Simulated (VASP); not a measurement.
# Sn2Ir (Fm-3m) in VASP: notebook

One crystal, Sn2Ir, is run at these levels: PBEsol; tasks: single point, relaxation of cell and atoms.

Program: VASP 6.6.1. These are calculated values, not measurements. Logs are shortened: lines on timing, memory, paths and dates and some standing lists are left out, and cuts for length are marked.

## (1) The crystal as given

The structure is cubic, space group Fm-3m (No. 225). Conventional cell: a = 6.347 Å, b = 6.347 Å, c = 6.347 Å, α = 90.00°, β = 90.00°, γ = 90.00°. Sn (site symmetry -43m) is surrounded by 4 Ir at 2.75 Å. Around Ir (site symmetry m-3m) lie 8 Sn at 2.75 Å.

## (2) Single point, PBEsol

The input, INCAR:

```
  PREC = Accurate
  ENCUT = 520
  EDIFF = 1E-6
  ISMEAR = 0
  SIGMA = 0.1
  LREAL = F
  LASPH = T
  NELM = 100
  ALGO = Normal
  ISIF = 2
  LWAVE = F
  LCHARG = F
  GGA = PS
  NBANDS = 26
```

The input, KPOINTS:

```
Automatic mesh
0
Gamma
  12 12 12
```

The input, POSCAR:

```
Sn2Ir
1.0
    0.0000000000      3.1737454595      3.1737454595
    3.1737454595      0.0000000000      3.1737454595
    3.1737454595      3.1737454595      0.0000000000
Sn Ir
2 1
Direct
    0.2500000000      0.2500000000      0.2500000000
    0.7500000000      0.7500000000      0.7500000000
    0.0000000000      0.0000000000      0.0000000000
```

Potentials or basis: VASP PAW PBE potentials, release 64 (Sn_d, Ir).

On the command line:

```console
cat potpaw_PBE.64/Sn_d/POTCAR potpaw_PBE.64/Ir/POTCAR > POTCAR
mpirun -np 1 vasp_std > vasp.out
```

OUTCAR:

```text
PREC = Accurate
   ENCUT = 520
   EDIFF = 1E-6
   ISMEAR = 0
   LREAL = F
   LASPH = T
   NELM = 100
   ISIF = 2
   GGA = PS

 ion  position               nearest neighbor table
   1  0.250  0.250  0.250-   3 2.75   3 2.75   3 2.75   3 2.75   2 3.17   2 3.17   2 3.17   2 3.17
                             2 3.17   2 3.17
   2  0.750  0.750  0.750-   3 2.75   3 2.75   3 2.75   3 2.75   1 3.17   1 3.17   1 3.17   1 3.17
                             1 3.17   1 3.17
   3  0.000  0.000  0.000-   2 2.75   2 2.75   2 2.75   1 2.75   2 2.75   1 2.75   1 2.75   1 2.75

  LATTYP: Found a face centered cubic cell.
 ALAT       =     6.3474909190

  Lattice vectors:

 A1 = (   0.0000000000,   3.1737454595,   3.1737454595)
 A2 = (   3.1737454595,   0.0000000000,   3.1737454595)
 A3 = (   3.1737454595,   3.1737454595,   0.0000000000)

Analysis of symmetry for initial positions (statically):
=====================================================================
 Subroutine PRICEL returns:
 Original cell was already a primitive cell.

 Routine SETGRP: Setting up the symmetry group for a
 face centered cubic supercell.

 Subroutine GETGRP returns: Found 48 space group operations
 (whereof 48 operations were pure point group operations)
 out of a pool of 48 trial point group operations.

The static configuration has the point symmetry O_h .

Analysis of symmetry for dynamics (positions and initial velocities):
=====================================================================
 Subroutine PRICEL returns:
 Original cell was already a primitive cell.

 Routine SETGRP: Setting up the symmetry group for a
 face centered cubic supercell.

 Subroutine GETGRP returns: Found 48 space group operations
 (whereof 48 operations were pure point group operations)
 out of a pool of 48 trial point group operations.

The dynamic configuration has the point symmetry O_h .

 Subroutine INISYM returns: Found 48 space group operations
 (whereof 48 operations are pure point group operations),
 and found     1 'primitive' translations

----------------------------------------------------------------------------------------

                                     Primitive cell

  volume of cell :      63.9361

  direct lattice vectors                    reciprocal lattice vectors
     0.000000000  3.173745460  3.173745460    -0.157542565  0.157542565  0.157542565
     3.173745460  0.000000000  3.173745460     0.157542565 -0.157542565  0.157542565
     3.173745460  3.173745460  0.000000000     0.157542565  0.157542565 -0.157542565

[... 81 lines left out ...]
   LSORBIT =      F    spin-orbit coupling
   LASPH  =      T    aspherical Exc in radial PAW
   ENCUT  =  520.0 eV  38.22 Ry    6.18 a.u.   8.35  8.35  8.35*2*pi/ulx,y,z
   NELM   =    100;   NELMIN=  2; NELMDL= -5     # of ELM steps
   EDIFF  = 0.1E-05   stopping-criterion for ELM
   LREAL  =      F    real-space projection
   EDIFFG = 0.1E-04   stopping-criterion for IOM
   NSW    =      0    number of steps for IOM
   IBRION =     -1    ionic relax: 0-MD 1-quasi-New 2-CG
   NFREE  =      0    steps in history (QN), initial steepest desc. (CG)
   ISIF   =      2    stress and relaxation
   ISYM   =      2    0-nonsym 1-usesym 2-fastsym
   POTIM  = 0.5000    time-step for ionic-motion
   TEBEG  =    0.0;   TEEND  =   0.0 temperature during run
   PSTRESS=    0.0 pullay stress
   NELECT =      37.0000    total number of electrons
   NUPDOWN=      -1.0000    fix difference up-down
   EMIN   =  10.00;   EMAX   =-10.00  energy-range for DOS
   EFERMI =   0.00;   METHOD = LEGACY
   ISMEAR =     0;   SIGMA  =   0.10  broadening in eV -4-tet -1-fermi 0-gaus
   EFERMI_NEDOS =   21; number of points for ismear=-14 and -15
   IALGO  =     38    algorithm
   IMIX   =      4    mixing-type and parameters
     AMIX     =   0.40;   BMIX     =  1.00
     AMIX_MAG =   1.60;   BMIX_MAG =  1.00
  volume/ion in A,a.u.               =      21.31       143.82
  Fermi-wavevector in a.u.,A,eV,Ry     =   1.364248  2.578055 25.322789  1.861173
  Thomas-Fermi vector in A             =   2.490580
   LORBIT       =      0    0 simple, 1 ext, 2 COOP (PROOUT), +10 PAW based schemes
   GGA     = PS    functional components
   LHFCALC =     F    Hartree Fock is set to
   AEXX    =    0.0000 exact exchange contribution
   IVDW    =     0    specifies the selected vdW correction
   LEPSILON=     F    determine dielectric tensor
   LRPA    =     F    only Hartree local field effects (RPA)
 non-spin polarized calculation
 Gauss-broadening in eV      SIGMA  =   0.10
  energy-cutoff  :      520.00
  volume of cell :       63.94
 maximum number of plane-waves:      1759
 NGX is ok and might be reduce to    36
   NGX = 17   NGY = 17   NGZ = 17

 number of electron      37.0000003 magnetization

 Free energy of the ion-electron system (eV)
  ---------------------------------------------------
  ext. energy  EPLUGINS =         0.00000000
  ---------------------------------------------------
  free energy    TOTEN  =       -19.24906557 eV

  energy without entropy =      -19.23980398  energy(sigma->0) =      -19.24443477

 E-fermi :   8.7938     XC(G=0): -11.4776

 val. band max:        8.7887141206   @ k =   0.2500   0.2500   0.0000
 cond. band min:       8.8037431457   @ k =   0.3333   0.1667   0.0000
 fundamental gap:      0.0150290251
 Fermi energy:         8.7938245651

 k-point     1 :       0.0000    0.0000    0.0000
  band No.  band energies     occupation
      1     -12.6185      2.00000
      2     -12.6185      2.00000
      3     -12.5024      2.00000
      4     -12.5024      2.00000
      5     -12.5024      2.00000
      6     -12.3409      2.00000
[... 685 lines left out ...]
     25      16.8717      0.00000
     26      17.4684      0.00000

 [... further k-points ...]
[... 5 lines left out ...]
  --------------------------------------------------------------------------------------
  -------------------------------------------------------------------------------------
  Total       -0.0052497     -0.0052497     -0.0052497     -0.0000000     -0.0000000     -0.0000000
  in kB       -0.1315528     -0.1315528     -0.1315528     -0.0000000     -0.0000000     -0.0000000
  external PRESSURE =      -0.1315528 kB  Pullay stress =       0.0000000 kB

 VOLUME and BASIS-vectors are now :
 -----------------------------------------------------------------------------
  energy-cutoff  :      520.00
  volume of cell :       63.94
      direct lattice vectors                 reciprocal lattice vectors
     0.000000000  3.173745460  3.173745460    -0.157542565  0.157542565  0.157542565
     3.173745460  0.000000000  3.173745460     0.157542565 -0.157542565  0.157542565
     3.173745460  3.173745460  0.000000000     0.157542565  0.157542565 -0.157542565

 POSITION                                       TOTAL-FORCE (eV/Angst)
 -----------------------------------------------------------------------------------
      1.58687      1.58687      1.58687         0.000000      0.000000      0.000000
      4.76062      4.76062      4.76062        -0.000000     -0.000000     -0.000000
      0.00000      0.00000      0.00000        -0.000000      0.000000     -0.000000
 -----------------------------------------------------------------------------------
    total drift:                                0.000000      0.000000      0.000000

  FREE ENERGIE OF THE ION-ELECTRON SYSTEM (eV)
  ---------------------------------------------------
  free  energy   TOTEN  =       -19.2490655658 eV

  energy  without entropy=      -19.2398039775  energy(sigma->0) =      -19.24443477
```

OSZICAR:

```text
N       E                     dE             d eps       ncg     rms          rms(c)
DAV:   1     0.346743938431E+03    0.34674E+03   -0.18085E+04  3822   0.215E+03
DAV:   2     0.201926137881E+02   -0.32655E+03   -0.31567E+03  3744   0.514E+02
DAV:   3    -0.183178129318E+02   -0.38510E+02   -0.37784E+02  4346   0.164E+02
DAV:   4    -0.196362289007E+02   -0.13184E+01   -0.13107E+01  4348   0.332E+01
DAV:   5    -0.196723675347E+02   -0.36139E-01   -0.36134E-01  5002   0.529E+00    0.917E+00
DAV:   6    -0.193748141833E+02    0.29755E+00   -0.42886E-01  4222   0.705E+00    0.376E+00
DAV:   7    -0.192718606165E+02    0.10295E+00   -0.13278E-01  4834   0.412E+00    0.204E+00
DAV:   8    -0.192494037708E+02    0.22457E-01   -0.76929E-02  4538   0.242E+00    0.337E-01
DAV:   9    -0.192489371807E+02    0.46659E-03   -0.69135E-03  4548   0.107E+00    0.775E-02
DAV:  10    -0.192490213376E+02   -0.84157E-04   -0.45267E-04  4172   0.285E-01    0.597E-02
DAV:  11    -0.192490638775E+02   -0.42540E-04   -0.65059E-05  4438   0.789E-02    0.876E-03
DAV:  12    -0.192490657739E+02   -0.18964E-05   -0.49536E-06  3700   0.166E-02    0.517E-03
DAV:  13    -0.192490655658E+02    0.20803E-06   -0.60228E-07  2852   0.672E-03
   1 F= -.19249066E+02 E0= -.19244435E+02  d E =-.926159E-02
```

Run time: 98 s. Hardware: 1 thread of AMD EPYC 7R43 (Zen 3), shared host; peak memory 0.24 GiB.

What came out:

```
Free energy            : -19.2491 eV
Pressure               : 0.0 GPa
Band gap on the k mesh : none (metal or under the smearing width)
```

Levels at points of the mesh, in eV from the Fermi level:
```csv
k point,band 15,band 16,band 17,band 18,band 19,band 20,band 21,band 22,band 23,band 24
"(0.00, 0.00, 0.00)",-2.22,-2.11,-2.11,3.60,3.60,3.60,3.93,3.93,3.93,4.59
"(0.50, 0.00, 0.00)",-2.87,-2.04,-2.04,-0.04,-0.04,1.30,2.58,4.17,4.17,8.85
"(0.50, 0.50, 0.00)",-2.92,-2.46,-2.46,-2.16,-1.95,1.30,3.33,8.17,8.17,8.40
```

Caveat: the PAW data sets were made with another functional, which shifts forces and pressure a little. The run has no spin-orbit coupling, so splittings on Ir are missing.

## (3) Relaxation of cell and atoms, PBEsol

This run uses another cell than the first one, of 21.22 Å³/atom, 0.996 times its volume.

The input, INCAR:

```
ALGO = Normal
EDIFF = 1E-6
EDIFFG = -0.005
ENCUT = 600
GGA = PS
IBRION = 2
ISIF = 3
ISMEAR = 0
LASPH = T
LCHARG = F
LREAL = F
LWAVE = F
NELM = 100
NSW = 100
PREC = Accurate
SIGMA = 0.1
```

The input, KPOINTS:

```
k-points
0
Gamma
  12 12 12
```

The input, POSCAR:

```
Sn2Ir
1.0
    0.0000000000      3.1690000000      3.1690000000
    3.1690000000      0.0000000000      3.1690000000
    3.1690000000      3.1690000000      0.0000000000
Sn Ir
2 1
Direct
    0.2500000000      0.2500000000      0.2500000000
    0.7500000000      0.7500000000      0.7500000000
    0.0000000000      0.0000000000      0.0000000000
```

Potentials or basis: VASP PAW PBE potentials, release 64 (Sn_d, Ir).

On the command line:

```console
cat potpaw_PBE.64/Sn_d/POTCAR potpaw_PBE.64/Ir/POTCAR > POTCAR
mpirun -np 1 vasp_std > vasp.out
```

Run time: 3.3 min. Hardware: 1 thread of AMD EPYC 7R43 (Zen 3), shared host; peak memory 0.25 GiB.

The run converged. Its results:

| Quantity | Value |
| --- | --- |
| Free energy | -19.2495 eV |
| Relaxed volume | 21.32 Å³/atom |
| Relaxed cell | a = 4.489 Å, b = 4.489 Å, c = 4.489 Å, α = 60.00°, β = 60.00°, γ = 60.00° |
| Space group after relaxing (to 0.05 Å) | Fm-3m (No. 225) |
| Energy gained by relaxing | 0.2 meV/atom |
| Ionic steps | 3 |
| Pressure after relaxing | 0.0 GPa |
| Band gap on the k mesh | none (metal or under the smearing width) |

Step by step:
```tsv
step	energy change (eV)	largest force (eV/Å)	pressure (GPa)	volume (Å³)
1	0.0000	0.0000	0.62	63.65
2	0.0006	0.0000	-0.86	64.41
3	-0.0006	0.0000	-0.01	63.96
```

Final structure:
```yaml
crystal:
  lattice:
    - [0.00000, 3.17418, 3.17418]
    - [3.17418, 0.00000, 3.17418]
    - [3.17418, 3.17418, 0.00000]
  atoms:
    - { symbol: Sn, position: [0.25000, 0.25000, 0.25000] }
    - { symbol: Sn, position: [0.75000, 0.75000, 0.75000] }
    - { symbol: Ir, position: [0.00000, 0.00000, 0.00000] }
```

Levels at points of the mesh, in eV from the Fermi level:
| k point | band 17 | band 18 | band 19 | band 20 | band 21 | band 22 |
| --- | --- | --- | --- | --- | --- | --- |
| (0.00, 0.00, 0.00) | -2.11 | 3.60 | 3.60 | 3.60 | 3.93 | 3.93 |
| (0.50, 0.00, 0.00) | -2.04 | -0.04 | -0.04 | 1.30 | 2.58 | 4.17 |
| (0.50, 0.50, 0.00) | -2.46 | -2.16 | -1.95 | 1.30 | 3.33 | 8.17 |

Caveat: the PAW data sets were made with another functional, which shifts forces and pressure a little.
